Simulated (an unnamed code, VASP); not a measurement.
# Cross-check of Be3N2 between VASP and the unnamed code, part 2 of 2

Aim: how closely do two programs agree when they are given the same cell, functional and k mesh? The cell is taken from a series of runs on this material, whose earlier steps may have relaxed, scaled, displaced or heated it; both programs get it as it stands.

VASP 6.6.1 and the unnamed code.

So far: Starting point; the unnamed code: single point, HSE06.

### 3. VASP: single point, HSE06

Level of this step: HSE06; plane waves and PAW (Be, N) (VASP).

The same cell, functional and mesh now go to VASP, with its own data sets.

Lines of VASP's logs that name or quote its potential files are left out.

The run reads the wave functions of an earlier VASP run, which isn't shown here.

INCAR

```
SYSTEM = Be3N2
PREC = Accurate
ENCUT = 520
EDIFF = 1E-06
NELM = 100
ISMEAR = 0
SIGMA = 0.01
LREAL = .FALSE.
ALGO = Normal
LHFCALC = .TRUE.
AEXX = 0.25
GGA = PE
HFSCREEN = 0.208
LASPH = .TRUE.
NBANDS = 26
PRECFOCK = Fast
LORBIT = 11
LWAVE = .FALSE.
LCHARG = .FALSE.
KPAR = 8
ISIF = 2
```

POSCAR

```
Be3N2
1.0
    2.8416792263      0.0000000000      0.0000000000
   -1.4208396132      2.4609663994      0.0000000000
    0.0000000000      0.0000000000      9.7468410100
Be N
6 4
Direct
    0.3333333300      0.6666666700      0.0784859700
    0.6666666700      0.3333333300      0.5784859700
    0.6666666700      0.3333333300      0.9215140300
    0.3333333300      0.6666666700      0.4215140300
    0.0000000000      0.0000000000      0.2500000000
    0.0000000000      0.0000000000      0.7500000000
    0.0000000000      0.0000000000      0.0000000000
    0.0000000000      0.0000000000      0.5000000000
    0.3333333300      0.6666666700      0.2500000000
    0.6666666700      0.3333333300      0.7500000000
```

KPOINTS

```
Automatic mesh
0
Gamma
6 6 2
0 0 0
```

PAW data sets: Be and N (PBE family, release 64).

Run with:

```bash
mpirun -np 8 vasp_std
```

Numbers of over 12 decimals in the logs are rounded to 6 here.

What it wrote:

```text
[banner, memory and clock lines left out]
running    8 mpi-ranks, on    1 nodes
 distrk:  each k-point on    1 cores,    8 groups
 distr:  one band on    1 cores,    1 groups

 POSCAR found type information on POSCAR BeN
 POSCAR found :  2 types and      10 ions
|                                                                             |
|           W    W    AA    RRRRR   N    N  II  N    N   GGGG   !!!           |
|           W    W   A  A   R    R  NN   N  II  NN   N  G    G  !!!           |
|           W    W  A    A  R    R  N N  N  II  N N  N  G       !!!           |
|           W WW W  AAAAAA  RRRRR   N  N N  II  N  N N  G  GGG   !            |
|           WW  WW  A    A  R   R   N   NN  II  N   NN  G    G                |
|           W    W  A    A  R    R  N    N  II  N    N   GGGG   !!!           |
|                                                                             |
|     For optimal performance we recommend to set                             |
|       NCORE = 2 up to number-of-cores-per-socket                            |
|     NCORE specifies how many cores store one orbital (NPAR=cpu/NCORE).      |
|     This setting can greatly improve the performance of VASP for DFT.       |
|     The default, NCORE=1 might be grossly inefficient on modern             |
|     multi-core architectures or massively parallel machines. Do your        |
|     Unfortunately you need to use the default for GW and RPA                |
|     calculations (for HF NCORE is supported but not extensively tested      |
|     yet).                                                                   |
|                                                                             |

 LDA part: xc-table for (Slater+PW92), standard interpolation
 found WAVECAR, reading the header
 POSCAR, INCAR and KPOINTS ok, starting setup
 FFT: planning ... GRIDC
 FFT: planning ... GRID_SOFT
 FFT: planning ... GRID
 reading WAVECAR
 the WAVECAR file was read successfully
 initial charge from wavefunction
 entering main loop
       N       E                     dE             d eps       ncg     rms          rms(c)
DAV:   1    -0.752898864684E+02   -0.75290E+02   -0.82324E-01   760   0.759E+00    0.737E-01
DAV:   2    -0.752971957500E+02   -0.73093E-02   -0.19797E-02   968   0.886E-01    0.491E-01
DAV:   3    -0.752959119546E+02    0.12838E-02   -0.44404E-04   944   0.157E-01    0.286E-01
DAV:   4    -0.752954426954E+02    0.46926E-03   -0.26135E-04   960   0.102E-01    0.165E-01
DAV:   5    -0.752953087697E+02    0.13393E-03   -0.66916E-05   958   0.538E-02    0.963E-02
DAV:   6    -0.752952623029E+02    0.46467E-04   -0.11752E-05   952   0.271E-02    0.551E-02
DAV:   7    -0.752952473402E+02    0.14963E-04   -0.54168E-06   894   0.184E-02    0.307E-02
DAV:   8    -0.752952429242E+02    0.44159E-05   -0.16166E-06   552   0.107E-02    0.176E-02
DAV:   9    -0.752952416180E+02    0.13062E-05   -0.74596E-07   474   0.726E-03    0.100E-02
DAV:  10    -0.752952413628E+02    0.25513E-06   -0.21415E-07   452   0.399E-03
   1 F= -.75295241E+02 E0= -.75295241E+02  d E =-.390599E-41
```

From OUTCAR (step 3):

```text
ion  position               nearest neighbor table
   1  0.333  0.667  0.078-   9 1.67   7 1.81   7 1.81   7 1.81   3 2.24   3 2.24   3 2.24   5 2.34
                             5 2.34   5 2.34
   2  0.667  0.333  0.578-  10 1.67   8 1.81   8 1.81   8 1.81   4 2.24   4 2.24   4 2.24   6 2.34
                             6 2.34   6 2.34
   3  0.667  0.333  0.922-  10 1.67   7 1.81   7 1.81   7 1.81   1 2.24   1 2.24   1 2.24   6 2.34
                             6 2.34   6 2.34
   4  0.333  0.667  0.422-   9 1.67   8 1.81   8 1.81   8 1.81   2 2.24   2 2.24   2 2.24   5 2.34
                             5 2.34   5 2.34
   5  0.000  0.000  0.250-   9 1.64   9 1.64   9 1.64   1 2.34   4 2.34   4 2.34   1 2.34   4 2.34
                             1 2.34
   6  0.000  0.000  0.750-  10 1.64  10 1.64  10 1.64   2 2.34   3 2.34   3 2.34   2 2.34   3 2.34
                             2 2.34
   7  0.000  0.000  0.000-   1 1.81   3 1.81   3 1.81   1 1.81   3 1.81   1 1.81
   8  0.000  0.000  0.500-   2 1.81   4 1.81   2 1.81   4 1.81   2 1.81   4 1.81
   9  0.333  0.667  0.250-   5 1.64   5 1.64   5 1.64   1 1.67   4 1.67
  10  0.667  0.333  0.750-   6 1.64   6 1.64   6 1.64   2 1.67   3 1.67

  LATTYP: Found a hexagonal cell.
 ALAT       =     2.8416792263
 C/A-ratio  =     3.4299582162

 Subroutine GETGRP returns: Found 24 space group operations
 (whereof 12 operations were pure point group operations)

The static configuration has the point symmetry D_3d.
 The point group associated with its full space group is D_6h.

 Found     14 irreducible k-points:

   k-points           NKPTS =     14   k-points in BZ     NKDIM =     72   number of bands    NBANDS=     26

   dimension x,y,z NGX =    24 NGY =   24 NGZ =   72
   dimension x,y,z NGXF=    48 NGYF=   48 NGZF=  144

   ENCUT  =  520.0 eV  38.22 Ry    6.18 a.u.   5.28  5.28 18.12*2*pi/ulx,y,z

   NELECT =      32.0000    total number of electrons

 k-points in reciprocal lattice and weights: Automatic mesh
   0.00000000  0.00000000  0.00000000       0.014
   0.16666667 -0.00000000  0.00000000       0.083
   0.33333333 -0.00000000  0.00000000       0.083
   0.50000000 -0.00000000  0.00000000       0.042
   0.16666667  0.16666667  0.00000000       0.083
   0.33333333  0.16666667  0.00000000       0.167
   0.33333333  0.33333333  0.00000000       0.028
   0.00000000  0.00000000  0.50000000       0.014
   0.16666667 -0.00000000  0.50000000       0.083
[...]
0.33333333  0.16666667  0.50000000       0.167
   0.33333333  0.33333333  0.50000000       0.028

  exchange ACFDT corr.  =         0.00000000  see jH, gK, PRB 81, 115126

 average (electrostatic) potential at core
       1 -30.6490       2 -30.6490       3 -30.6490       4 -30.6490       5 -29.5403
       6 -29.5403       7 -56.3293       8 -56.3293       9 -55.3126      10 -55.3126

 E-fermi :   5.1079

 k-point     1 :       0.0000    0.0000    0.0000
  band No.  band energies     occupation
    ...
     12       4.4299      2.00000
     13       4.4299      2.00000
     14       4.6519      2.00000
     15       5.0148      2.00000
     16       5.0148      2.00000
     17      12.6584      0.00000
     18      13.7281      0.00000
     19      14.3144      0.00000
     20      15.0365      0.00000
     21      15.0365      0.00000
    ...

 k-point     2 :       0.1667   -0.0000    0.0000
  band No.  band energies     occupation
    ...
     12       3.5647      2.00000
     13       3.7960      2.00000
     14       3.8838      2.00000
     15       4.4447      2.00000
     16       4.6254      2.00000
     17      13.4966      0.00000
     18      13.6782      0.00000
     19      14.2927      0.00000
     20      14.7476      0.00000
     21      15.7625      0.00000
    ...

 k-point     3 :       0.3333   -0.0000    0.0000
  band No.  band energies     occupation
    ...
     12       2.4918      2.00000
     13       2.9513      2.00000
     14       3.3406      2.00000
     15       3.6603      2.00000
     16       3.8553      2.00000
     17      11.0301      0.00000
     18      12.3986      0.00000
     19      13.9229      0.00000
     20      14.8647      0.00000
     21      15.4177      0.00000
    ...

  Total       -1.2551632     -1.2551632     -1.1342650      0.0000000      0.0000000      0.0000000
  in kB      -29.5029983    -29.5029983    -26.6612483      0.0000000      0.0000000      0.0000000
  external PRESSURE =     -28.5557483 kB  Pullay stress =       0.0000000 kB

  energy-cutoff  :      520.00
  volume of cell :       68.16
      direct lattice vectors                 reciprocal lattice vectors
     2.841679226  0.000000000  0.000000000     0.351904603  0.203172217  0.000000000
    -1.420839613  2.460966399  0.000000000     0.000000000  0.406344435  0.000000000
     0.000000000  0.000000000  9.746841010     0.000000000  0.000000000  0.102597344

 POSITION                                       TOTAL-FORCE (eV/Angst)
 -----------------------------------------------------------------------------------
     -0.00000      1.64064      0.76499        -0.000000      0.000000     -0.085610
      1.42084      0.82032      5.63841         0.000000      0.000000     -0.085610
      1.42084      0.82032      8.98185         0.000000     -0.000000      0.085610
     -0.00000      1.64064      4.10843        -0.000000      0.000000      0.085610
      0.00000      0.00000      2.43671         0.000000     -0.000000     -0.000000
      0.00000      0.00000      7.31013         0.000000      0.000000     -0.000000
      0.00000      0.00000      0.00000         0.000000      0.000000     -0.000000
      0.00000      0.00000      4.87342         0.000000      0.000000     -0.000000
     -0.00000      1.64064      2.43671        -0.000000      0.000000     -0.000000
      1.42084      0.82032      7.31013         0.000000     -0.000000     -0.000000
 -----------------------------------------------------------------------------------
    total drift:                                0.000001     -0.000001     -0.000001

  FREE ENERGIE OF THE ION-ELECTRON SYSTEM (eV)
  ---------------------------------------------------
  free  energy   TOTEN  =       -75.2952413628 eV

  energy  without entropy=      -75.2952413628  energy(sigma->0) =      -75.29524136

 total charge
# of ion       s       p       d       tot
------------------------------------------
    1        0.415   0.790   0.000   1.205
    2        0.415   0.790   0.000   1.205
    3        0.415   0.790   0.000   1.205
    4        0.415   0.790   0.000   1.205
    5        0.493   0.895   0.000   1.388
    6        0.493   0.895   0.000   1.388
    7        1.207   2.628   0.000   3.835
    8        1.207   2.628   0.000   3.835
    9        1.219   2.752   0.000   3.970
   10        1.219   2.752   0.000   3.970
--------------------------------------------------
tot          7.498  15.710   0.000  23.208

[... 3 further parts left out ...]
```

The PAW data sets were made with PBE, which is usual practice but a small mismatch for other functionals.

### 4. Comparison

Known differences besides the potentials themselves: exact exchange at q = 0 is treated differently, which shows on coarse meshes; VASP keeps PBE cores, the unnamed code makes them for the functional; fixed occupations in the unnamed code, narrow Gaussian smearing in VASP; the cutoff is 420 eV in the unnamed code and 520 eV in VASP; VASP takes a coarser grid for exact exchange (PRECFOCK = Fast). Total energies have different zeros and are not compared.

Both answers:

| quantity | unnamed code | VASP | difference |
| --- | --- | --- | --- |
| gap on the k mesh (eV) | 4.627 | 4.609 | +0.017 |

A gap on the mesh is an upper bound, since the band edges may lie between its points.

### 5. Outcome

```json
{
 "difference in gap on the k mesh (single point, HSE06)": "0.017 eV"
}
```

The difference in gap on the k mesh is 0.017 eV (single point, HSE06), within the 0.08 eV picked in this series as the mark of a large difference. Such differences can come from data sets, numerical settings and the points named under the comparisons, not from the functional's error against experiment.

[Lines on the potential files, build, host, timing and source positions are cut from VASP's logs without a mark.]

[Logs are printed without paths, hosts, clocks, repeated set-up lines and the standing remarks that a program may print on its own settings, such as how far it seeks lower states.]

[Hosts, paths, dates, database ids (printed as entryN), source tags and the programs' standing remarks are cut or masked in the printed files.]

[VASP runs that did not converge can be left out without a line of their own.]
